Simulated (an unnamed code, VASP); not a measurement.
## Au (fcc): VASP beside the unnamed code

Aim: how closely do two programs agree when they are given the same cell, functional and k mesh? The cell is taken from a series of runs on this material, whose earlier steps may have relaxed, scaled, displaced or heated it; both programs get it as it stands.

Method: plane waves, with VASP 6.6.1 beside it; B3LYP, in the unnamed code.

**1. Starting point**

The structure is cubic, space group Fm-3m (No. 225). Conventional cell: a = 4.083 Å, b = 4.083 Å, c = 4.083 Å, α = 90.00°, β = 90.00°, γ = 90.00°. Nearest to Au lie 12 Au at 2.89 Å.

As a file:

```xyz
1
Lattice="0.0000 2.0416 2.0416 2.0416 0.0000 2.0416 2.0416 2.0416 0.0000" Properties=species:S:1:pos:R:3 pbc="T T T"
Au    0.0000    0.0000    0.0000
```

**2. VASP: single point, B3LYP**

A single point takes one fixed geometry, so differences don't come from the geometry; what else differs is listed under the comparison.

Lines of VASP's logs that name or quote its potential files are left out.

The run reads the wave functions of an earlier VASP run, which isn't shown here.

INCAR

```
SYSTEM = Au
PREC = Accurate
ENCUT = 400
EDIFF = 1E-06
NELM = 100
ISMEAR = -1
SIGMA = 0.05
LREAL = .FALSE.
ALGO = Normal
LHFCALC = .TRUE.
AEXX = 0.2
GGA = B3
AGGAX = 0.72
AGGAC = 0.81
ALDAC = 0.19
LASPH = .TRUE.
NBANDS = 11
PRECFOCK = Fast
LORBIT = 11
LWAVE = .FALSE.
LCHARG = .FALSE.
KPAR = 8
ISIF = 2
```

POSCAR

```
Au
1.0
    0.0000000000      2.0416099028      2.0416099028
    2.0416099028      0.0000000000      2.0416099028
    2.0416099028      2.0416099028      0.0000000000
Au
1
Direct
    0.0000000000      0.0000000000      0.0000000000
```

KPOINTS

```
Automatic mesh
0
Gamma
9 9 9
0 0 0
```

Potentials, in the order of the species: Au (PBE family, release 64).

Launch:

```bash
mpirun -np 8 vasp_std
```

Numbers of over 12 decimals in the logs are rounded to 6 here.

Output:

```text
[banner, memory and clock lines left out]
running    8 mpi-ranks, on    1 nodes
 distrk:  each k-point on    1 cores,    8 groups
 distr:  one band on    1 cores,    1 groups

 POSCAR found type information on POSCAR Au
 POSCAR found :  1 types and       1 ions
|                                                                             |
|           W    W    AA    RRRRR   N    N  II  N    N   GGGG   !!!           |
|           W    W   A  A   R    R  NN   N  II  NN   N  G    G  !!!           |
|           W    W  A    A  R    R  N N  N  II  N N  N  G       !!!           |
|           W WW W  AAAAAA  RRRRR   N  N N  II  N  N N  G  GGG   !            |
|           WW  WW  A    A  R   R   N   NN  II  N   NN  G    G                |
|           W    W  A    A  R    R  N    N  II  N    N   GGGG   !!!           |
|                                                                             |
|     For optimal performance we recommend to set                             |
|       NCORE = 2 up to number-of-cores-per-socket                            |
|     NCORE specifies how many cores store one orbital (NPAR=cpu/NCORE).      |
|     This setting can greatly improve the performance of VASP for DFT.       |
|     The default, NCORE=1 might be grossly inefficient on modern             |
|     multi-core architectures or massively parallel machines. Do your        |
|     Unfortunately you need to use the default for GW and RPA                |
|     calculations (for HF NCORE is supported but not extensively tested      |
|     yet).                                                                   |
|                                                                             |

|                                                                             |
|               ----> ADVICE to this user running VASP <----                  |
|                                                                             |
|     You enforced a specific xc type in the INCAR file but a different       |
|     [... a line on the potential file left out ...]
|     I HOPE YOU KNOW WHAT YOU ARE DOING!                                     |
|                                                                             |

 LDA part: xc-table for (Slater(with rela. corr.)+VWN3), standard interpolation
 found WAVECAR, reading the header
 POSCAR, INCAR and KPOINTS ok, starting setup
 FFT: planning ... GRIDC
 FFT: planning ... GRID_SOFT
 FFT: planning ... GRID
 reading WAVECAR
 the WAVECAR file was read successfully
 initial charge from wavefunction
 entering main loop
       N       E                     dE             d eps       ncg     rms          rms(c)
DAV:   1    -0.281731938055E+01   -0.28173E+01   -0.51427E-01   788   0.445E+00    0.101E+00
DAV:   2    -0.281350729478E+01    0.38121E-02   -0.14919E-02   818   0.131E+00    0.793E-01
DAV:   3    -0.281151500368E+01    0.19923E-02   -0.69189E-03   851   0.762E-01    0.584E-01
DAV:   4    -0.281157408235E+01   -0.59079E-04   -0.87038E-04   860   0.242E-01    0.385E-01
DAV:   5    -0.281157573205E+01   -0.16497E-05   -0.28960E-05   833   0.370E-02    0.231E-01
DAV:   6    -0.281156874927E+01    0.69828E-05   -0.32265E-06   821   0.198E-02    0.135E-01
DAV:   7    -0.281156663263E+01    0.21166E-05   -0.10248E-06   600   0.116E-02    0.791E-02
DAV:   8    -0.281156592441E+01    0.70822E-06   -0.28343E-07   439   0.672E-03
   1 F= -.28115659E+01 E0= -.28113319E+01  d E =-.468046E-03
```

Parts of OUTCAR (step 2):

```text
ion  position               nearest neighbor table
   1  0.000  0.000  0.000-

  LATTYP: Found a face centered cubic cell.
 ALAT       =     4.0832198056

 Subroutine GETGRP returns: Found 48 space group operations
 (whereof 48 operations were pure point group operations)

The static configuration has the point symmetry O_h .

 Found     35 irreducible k-points:

   k-points           NKPTS =     35   k-points in BZ     NKDIM =    729   number of bands    NBANDS=     11

   dimension x,y,z NGX =    20 NGY =   20 NGZ =   20
   dimension x,y,z NGXF=    40 NGYF=   40 NGZF=   40

   ENCUT  =  400.0 eV  29.40 Ry    5.42 a.u.   4.71  4.71  4.71*2*pi/ulx,y,z

   NELECT =      11.0000    total number of electrons

 k-points in reciprocal lattice and weights: Automatic mesh
   0.00000000  0.00000000  0.00000000       0.001
   0.11111111  0.00000000  0.00000000       0.011
   0.22222222  0.00000000  0.00000000       0.011
   0.33333333  0.00000000  0.00000000       0.011
   0.44444444  0.00000000  0.00000000       0.011
   0.11111111  0.11111111  0.00000000       0.008
   0.22222222  0.11111111  0.00000000       0.033
   0.33333333  0.11111111  0.00000000       0.033
   0.44444444  0.11111111  0.00000000       0.033
[...]
-0.33333333  0.44444444  0.11111111       0.033
  -0.33333333  0.44444444  0.22222222       0.033

  exchange ACFDT corr.  =         0.00000000  see jH, gK, PRB 81, 115126

 average (electrostatic) potential at core
       1 -59.4702

 E-fermi :   9.9628

 k-point     1 :       0.0000    0.0000    0.0000
  band No.  band energies     occupation
    ...
      2       3.6792      2.00000
      3       3.6792      2.00000
      4       3.6792      2.00000
      5       5.2474      2.00000
      6       5.2474      2.00000
      7      25.5495      0.00000
      8      29.5619      0.00000
      9      29.5619      0.00000
     10      29.5619      0.00000
     11      34.8069      0.00000

 k-point     2 :       0.1111    0.0000    0.0000
  band No.  band energies     occupation
    ...
      2       3.5591      2.00000
      3       3.8258      2.00000
      4       3.8258      2.00000
      5       5.1973      2.00000
      6       5.1973      2.00000
      7      25.9881      0.00000
      8      27.3826      0.00000
      9      30.0778      0.00000
     10      30.0778      0.00000
     11      35.0841      0.00000

 k-point     3 :       0.2222    0.0000    0.0000
  band No.  band energies     occupation
    ...
      2       3.5569      2.00000
      3       3.9879      2.00000
      4       3.9879      2.00000
      5       5.3405      2.00000
      6       5.3405      2.00000
      7      23.2057      0.00000
      8      26.7721      0.00000
      9      31.0727      0.00000
     10      31.0727      0.00000
     11      32.9080      0.00000

  Total        1.7397090      1.7397090      1.7397090      0.0000000      0.0000000      0.0000000
  in kB      163.7717230    163.7717230    163.7717230      0.0000000      0.0000000      0.0000000
  external PRESSURE =     163.7717230 kB  Pullay stress =       0.0000000 kB

  energy-cutoff  :      400.00
  volume of cell :       17.02
      direct lattice vectors                 reciprocal lattice vectors
     0.000000000  2.041609903  2.041609903    -0.244904768  0.244904768  0.244904768
     2.041609903  0.000000000  2.041609903     0.244904768 -0.244904768  0.244904768
     2.041609903  2.041609903  0.000000000     0.244904768  0.244904768 -0.244904768

 POSITION                                       TOTAL-FORCE (eV/Angst)
 -----------------------------------------------------------------------------------
      0.00000      0.00000      0.00000         0.000000     -0.000000     -0.000000
 -----------------------------------------------------------------------------------
    total drift:                                0.000000      0.000000     -0.000000

  FREE ENERGIE OF THE ION-ELECTRON SYSTEM (eV)
  ---------------------------------------------------
  free  energy   TOTEN  =        -2.8115659244 eV

  energy  without entropy=       -2.8110978786  energy(sigma->0) =       -2.81133190

 total charge
# of ion       s       p       d       tot
------------------------------------------
    1        0.547   0.334   8.866   9.747

[... 3 further parts left out ...]
```

This run has no spin polarisation. Its electron count is odd, so without a moment it is a metal by construction.

**3. The unnamed code: single point, B3LYP**

The unnamed code runs on its PAW soft_1 files.

The same cell, functional (in two slightly different forms), mesh and smearing now go to the unnamed code.

input.yaml

```yaml
crystal:
  lattice:
    - [0.0, 2.0416099028, 2.0416099028]
    - [2.0416099028, 0.0, 2.0416099028]
    - [2.0416099028, 2.0416099028, 0.0]
  atoms:
    - { symbol: Au, position: [0.0, 0.0, 0.0] }
basis:
  ecutwfc: 420
  xc_grid: 2
hamiltonian:
  xc: b3lyp
  pseudopotentials: { kind: paw, paw: { folder: soft_1 } }
kpoints:
  mp_grid: { grid: [9, 9, 9] }
scf:
  occupations: { method: fermi_dirac, width: 0.05 }
  max_iter: 150
output:
  forces: true
  stress: true
checkpoint:
  write: "../Au.b3lyp.run"
  compress: false
  write_wavefunctions: false
  write_every: 100000
```

Launch:

```bash
dft run input.yaml --threads 8 --pin off --max-ram 13189MiB --backend cpu --events-out ev --progress --plain --runs-dir out
```

Output:

```text
Warning: output.stress: scf.convergence.dr2_threshold = 1e-7 eV (the SCF's general default) is looser than the 1e-10 eV advised for a printed stress (1e-10 eV for each atom of the cell: 1). What an SCF threshold leaves in a stress goes as its square root, and in the free energy as the threshold itself, and one threshold admits the most on a small cell: [figures from the program's tests cut] Set scf.convergence.dr2_threshold to 1e-10 eV or tighter. The threshold is an SCF's pass mark: one that does not reach it within its budget of iterations ends unconverged, or closes short of it on a stop that the run arms, and scf.convergence.dr2_threshold's page says what that costs each kind of run
Warning: output.stress: scf.exx.energy_threshold = 1e-6 eV is looser than the 1e-8 eV advised for a stress under a hybrid functional (1e-8 eV for each atom of the cell: 1). Every SCF of the exchange loop can meet its threshold on dr2 while the loop round them stops early: no threshold on dr2 bounds what that leaves in the stress. Set scf.exx.energy_threshold to 1e-8 eV or tighter. The threshold is the loop's pass mark: a loop that does not reach it within its budget of cycles ends unconverged, and scf.exx.energy_threshold's page has the law
Engine: dft, aarch64-unknown-linux-gnu
Pseudopotentials: kind: paw
Pseudopotential: Au, paw, valence charge 19, recommended cutoff 420 eV (normal), soft_1/Au.paw
Functional definition: B3LYP
  parameter a0 = 0.2
  parameter ax = 0.72
  parameter ac = 0.81
  exchange = (1 - a0 - ax)*slater_x + ax*b88_x + a0*exact_x
  correlation = (1 - ac)*vwn_rpa_c + ac*lyp_c
Crystal: 1 atoms, lattice volume = 17.020 Å³
Basis set: ecut = 420 eV, 331 PW (Γ), exchange–correlation on 40×40×40 points (8 copies of the dense FFT grid, shifted against one another)
Bands: 14, of which v1, the nominal top of the filled ones, is band 10 counted from 1 (9 counted from 0)
Symmetry: 48 space group operations
Space group: Fm-3m (ITA 225), of the structure as read, at distance tolerance 2.6e-5 Å
k-points: 35 of 729
Non-local potential: Au, projectors of the file, l = 0: 3, l = 1: 2, l = 2: 2, l = 3: 1
PAW form: soft (Blöchl's): semilocal exchange-correlation on the pseudo side does not see the compensation charge
PAW frozen core: Au, regenerated for the run's functional, and the local potential with it (the file was generated under x = pbe(κ = 0.804, μ = 0.219515), c = pbe(β = 0.066725))
PAW one-centre angular grid: Au, 590 points (default); XC on 64 Gauss nodes
Initial density: superposition of atomic densities (chi_scale 0.1, normalization cell)
Initial wavefunctions: pseudopotential atomic-orbital guess
Functional: x = 0.1 slater + 0.9 b88, c = 0.19 vwn_rpa + 0.81 lyp, warm-up for x = 0.08 slater + 0.72 b88 + 0.2 exact, c = 0.19 vwn_rpa + 0.81 lyp
SCF iter   1: F=—  HF=-13165.637165 eV  |F-HF|=—  |Δ(HF+E_count)|=         —  Δρ=6.48e-2  dr2=7.71e-1  ethr=1.00e-1  ⟨swp⟩=5.5  Hψ=1479  notcnv=0
preconditioner: auto → none  [metal: Δε(μ)=0.169 eV  Ē_g=15.762 eV  σ=0.050 eV  W_gap=0.47  n_scr=8 (ndim 8)  ℏωp=29.9 eV  f_vac=0.000  D(μ)=0.16/eV (n_scr^D=0)  sad-step TF]
SCF iter   2: F=—  HF=-13165.451804 eV  |F-HF|=—  |Δ(HF+E_count)|=   1.85e-1  Δρ=2.80e-2  dr2=1.39e-1  ethr=4.06e-3  ⟨swp⟩=3.0  Hψ=1048  notcnv=0  defer=2
iter 3 solved again at ethr=6.25e-6 eV; its pass at ethr=7.30e-4 eV (dr2=1.19e-3 eV) is discarded
SCF iter   3: F=—  HF=-13165.408913 eV  |F-HF|=—  |Δ(HF+E_count)|=   4.29e-2  Δρ=4.05e-3  dr2=1.20e-3  ethr=6.25e-6  ⟨swp⟩=3.0  Hψ=2085  notcnv=0  defer=1
SCF iter   4: F=—  HF=-13165.410061 eV  |F-HF|=—  |Δ(HF+E_count)|=   1.15e-3  Δρ=7.97e-4  dr2=8.69e-5  ethr=6.25e-6  ⟨swp⟩=3.0  Hψ=1004  notcnv=0  defer=1
SCF iter   5: F=—  HF=-13165.410050 eV  |F-HF|=—  |Δ(HF+E_count)|=   1.10e-5  Δρ=3.44e-5  dr2=7.38e-8  ethr=4.57e-7  ⟨swp⟩=2.0  Hψ=1800  notcnv=0
SCF iter   6: F=—  HF=-13165.410050 eV  |F-HF|=—  |Δ(HF+E_count)|=   3.23e-8  Δρ=7.72e-6  dr2=9.21e-9  ethr=3.89e-10  ⟨swp⟩=3.0  Hψ=1049  notcnv=0
SCF iter   7: F=-13165.410050 eV  HF=-13165.410050 eV  |F-HF|=4.91e-11  |Δ(HF+E_count)|=   2.65e-9  Δρ=6.52e-7  dr2=6.49e-11  ethr=4.85e-11  ⟨swp⟩=3.0  Hψ=967  notcnv=0
SCF 1 converged in 7 iterations: F = -13165.410050 eV  dr2 = 6.49e-11
  greatest PAW one-centre occupation: 1.001 electrons in one spin orbital (limit 2), on the Au atom at site 0 (counted from 0), in its partial waves of l = 0
Initial density: handed on by an earlier stage of this run
Initial wavefunctions: those handed on with the density
Functional: x = 0.08 slater + 0.72 b88 + 0.2 exact, c = 0.19 vwn_rpa + 0.81 lyp
Frozen-core exchange: fock
iter 1 solved again at ethr=1.02e-4 eV; its pass at ethr=1.00e-1 eV (dr2=1.94e-2 eV) is discarded
SCF iter   1: F=—  HF=-13165.526884 eV  |F-HF|=—  |Δ(HF+E_count)|=         —  Δρ=1.11e-2  dr2=1.99e-2  ethr=1.02e-4  ⟨swp⟩=3.0  Hψ=2022  notcnv=0
preconditioner: auto → none  [insulator: Δε(μ)=0.996 eV  Ē_g=18.417 eV  σ=0.050 eV  W_gap=0.75  n_scr=8 (ndim 8)  ℏωp=29.9 eV  f_vac=0.000  D(μ)=0.06/eV (n_scr^D=0)]
[...]
SCF iter   3: F=—  HF=-13165.519676 eV  |F-HF|=—  |Δ(HF+E_count)|=   3.34e-4  Δρ=1.60e-3  dr2=6.71e-4  ethr=4.46e-6  ⟨swp⟩=3.0  Hψ=960  notcnv=0
SCF iter   4: F=—  HF=-13165.519626 eV  |F-HF|=—  |Δ(HF+E_count)|=   4.99e-5  Δρ=1.20e-4  dr2=5.40e-4  ethr=6.18e-7  ⟨swp⟩=3.0  Hψ=863  notcnv=0
SCF iter   5: F=-13165.519627 eV  HF=-13165.519627 eV  |F-HF|=5.66e-8  |Δ(HF+E_count)|=   2.56e-7  Δρ=2.15e-5  dr2=6.44e-8  ethr=2.83e-9  ⟨swp⟩=3.1  Hψ=1213  notcnv=0  defer=1
SCF 2 converged in 5 iterations: F = -13165.519627 eV  dr2 = 6.44e-8
hybrid outer 1: dexx = +3.222e-3 eV, tail = 1.27e-3 eV
Frozen-core exchange: fock
SCF iter   1: F=—  HF=-13165.523324 eV  |F-HF|=—  |Δ(HF+E_count)|=         —  Δρ=1.34e-3  dr2=3.17e-4  ethr=3.34e-5  ⟨swp⟩=2.3  Hψ=1001  notcnv=0
preconditioner: auto → none  [insulator: Δε(μ)=0.964 eV  Ē_g=18.350 eV  σ=0.050 eV  W_gap=0.75  n_scr=8 (ndim 8)  ℏωp=29.9 eV  f_vac=0.000  D(μ)=0.06/eV (n_scr^D=0)]
SCF iter   2: F=—  HF=-13165.523213 eV  |F-HF|=—  |Δ(HF+E_count)|=   1.11e-4  Δρ=6.77e-5  dr2=9.06e-6  ethr=1.57e-6  ⟨swp⟩=3.0  Hψ=994  notcnv=0
SCF iter   3: F=-13165.523260 eV  HF=-13165.523264 eV  |F-HF|=4.55e-6  |Δ(HF+E_count)|=   5.14e-5  Δρ=1.76e-4  dr2=5.88e-6  ethr=9.12e-10  ⟨swp⟩=4.0  Hψ=1513  notcnv=0
SCF 3 stopped early in 3 iterations: F = -13165.523260 eV  dr2 = 5.88e-6
hybrid outer 2: dexx = +5.911e-5 eV, tail = 1.25e-5 eV, Δε = 3.36e-2 eV (about 4.43e-3 eV left of the loop's levels)
Frozen-core exchange: fock
SCF iter   1: F=—  HF=-13165.523101 eV  |F-HF|=—  |Δ(HF+E_count)|=         —  Δρ=4.37e-5  dr2=3.61e-6  ethr=3.30e-7  ⟨swp⟩=2.5  Hψ=998  notcnv=0
preconditioner: auto → none  [insulator: Δε(μ)=0.960 eV  Ē_g=18.339 eV  σ=0.050 eV  W_gap=0.75  n_scr=8 (ndim 8)  ℏωp=29.9 eV  f_vac=0.000  D(μ)=0.06/eV (n_scr^D=0)]
SCF iter   2: F=—  HF=-13165.523101 eV  |F-HF|=—  |Δ(HF+E_count)|=   4.52e-8  Δρ=1.28e-5  dr2=3.40e-6  ethr=1.14e-9  ⟨swp⟩=3.0  Hψ=1020  notcnv=0
SCF iter   3: F=—  HF=-13165.523262 eV  |F-HF|=—  |Δ(HF+E_count)|=   1.61e-4  Δρ=2.69e-5  dr2=5.63e-8  ethr=6.01e-11  ⟨swp⟩=4.1  Hψ=1373  notcnv=0
SCF iter   4: F=-13165.523262 eV  HF=-13165.523262 eV  |F-HF|=2.49e-10  |Δ(HF+E_count)|=   1.26e-8  Δρ=4.80e-6  dr2=9.68e-9  ethr=6.01e-11  ⟨swp⟩=3.0  Hψ=1166  notcnv=0
SCF 4 converged in 4 iterations: F = -13165.523262 eV  dr2 = 9.68e-9
  Residual-converged pass: ⟨swp⟩=2.0  Hψ=660  notcnv=0  max |occ|·‖R‖ = 2.4e-6 eV (tolerance 2.4e-6 eV)  dr2=9.68e-9  dr2_onsite=4.28e-10  max |Δocc| = 6.0e-15
hybrid outer 3: dexx = +1.347e-7 eV, tail = 2.06e-8 eV, Δε = 4.57e-3 eV (about 3.69e-4 eV left of the loop's levels)
hybrid SCF converged: 3 outer / 12 inner (+7 warm-up), last move |dexx| = 1.35e-7 eV, tail = 2.06e-8 eV
Stability not checked: this state was not tested for a lower state beside it, because the functional holds exact exchange (a hybrid, or Hartree-Fock), whose exchange loop this test does not read (fock_operator; see scf.lower_state_search)
Free energy (F): -13165.523262 eV
Frozen-core exchange: fock
Harris-Foulkes:  -13165.523262 eV  (|F-HF|=2.49e-10)
Internal energy: -13165.522794 eV  (E = F + TS)
E sigma→0 (E₀):  -13165.523028 eV
Entropy (-TS):   -0.000468 eV (-0.468 meV/atom)
Fermi energy:    21.003287 eV
--- Per-component energies (eV) ---
  E_band       = -244.402508
  E_kinetic    = 580.688219
  E_local      = -1703.489167  (includes V_loc(G=0)·N_el)
  E_nonlocal   = 98.310828
  E_hartree    = 741.028316
  E_xc         = -175.526024
  E_vxc        = -212.008788  (∫ρ·V_xc dr)
  E_exx        = -63.191685  (= α·E_x^exact, valence–valence)
  E_paw        = -9723.504348  (= ΣΔE_a)
  E_vpaw       = -363.578224  (= ΣTr[D̂ρ^β])
  E_aug_tail   = 0.001596  (compensation charges beyond the density's cutoff)
  E_ewald      = -2918.451781
  E_core_change = -1.388748  (= ΣΔE_core)
  E_smearing   = -0.000468  (= −TS)
  E_closure    = 0.000000  (closes the sum)
  Σ components = -13165.523262   (vs F -13165.523262, Δ=0.00e0)
--- Forces (eV/Å), atoms counted from 1 ---
  atom   1  Au     0.00000000     0.00000000    -0.00000000
  max |Σ_I F_I| component: 2.63e-31 eV/Å
--- Stress (GPa, compression-positive) ---
       15.606515      -0.000000       0.000000
       -0.000000      15.606515       0.000000
        0.000000      -0.000000      15.606515
  P = ⅓ Tr σ = 15.6065 GPa (156.065 kbar)
--- Band table (eV; the first three rows and the last of 35) ---
  k-point 0: bands = [... 6 lower, 14.7376, 14.7376, 16.3076, 16.3076, 36.4773, 40.4843]
  k-point 1: bands = [... 6 lower, 14.8841, 14.8841, 16.2570, 16.2570, 36.9218, 38.3479]
  k-point 2: bands = [... 6 lower, 15.0466, 15.0466, 16.4016, 16.4016, 34.2279, 37.7039]
  k-point 34: bands = [... 6 lower, 14.6132, 16.3427, 17.9083, 25.0492, 28.1196, 28.9498]
  guard bands above this table: 2 of the run's 14 bands. The solve was not asked for them (output.publish_guard_bands: true or output.eigenvalues: true publishes all)
```

Wall time 6 s (8 threads of Arm Neoverse V2, shared host); peak memory 1.2 GiB.

The column dr2 measures how far the density is from self-consistency, as an energy; F and HF (Harris–Foulkes) agree once it is small.

The run ends at a pressure of 15.61 GPa.

**4. Comparison**

Known differences besides the potentials themselves: exact exchange at q = 0 is treated differently, which shows on coarse meshes; VASP keeps PBE cores, the unnamed code makes them for the functional; the data sets hold 19 valence electrons in the unnamed code (on its PAW soft_1 files) and 11 in VASP; the cutoff is 420 eV in the unnamed code and 400 eV in VASP; VASP's log shows a relativistic correction to its local exchange, the unnamed code's none; VASP takes a coarser grid for exact exchange (PRECFOCK = Fast). Total energies have different zeros and are not compared.

The two programs side by side:

```
      quantity  unnamed  VASP  difference
pressure (GPa)   15.61  16.38       -0.77
```

**5. What came out**

```json
{
 "difference in pressure (single point, B3LYP)": "-0.77 GPa"
}
```

**Reading.** The difference in pressure is -0.77 GPa (single point, B3LYP), within the 1 GPa picked in this series as the mark of a large difference. The data sets hold unlike numbers of valence electrons (19 in the unnamed code and 11 in VASP), so part of the differences may come from the potentials. Such differences can come from data sets, numerical settings and the points named under the comparisons, not from the functional's error against experiment.

[Lines on the potential files, build, host, timing and source positions are cut from VASP's logs without a mark.]

[Logs are printed without paths, hosts, clocks, repeated set-up lines and the standing remarks that a program may print on its own settings, such as how far it seeks lower states.]

[Hosts, paths, dates, database ids (printed as entryN), source tags and the programs' standing remarks are cut or masked in the printed files.]

[VASP runs that did not converge can be left out without a line of their own.]
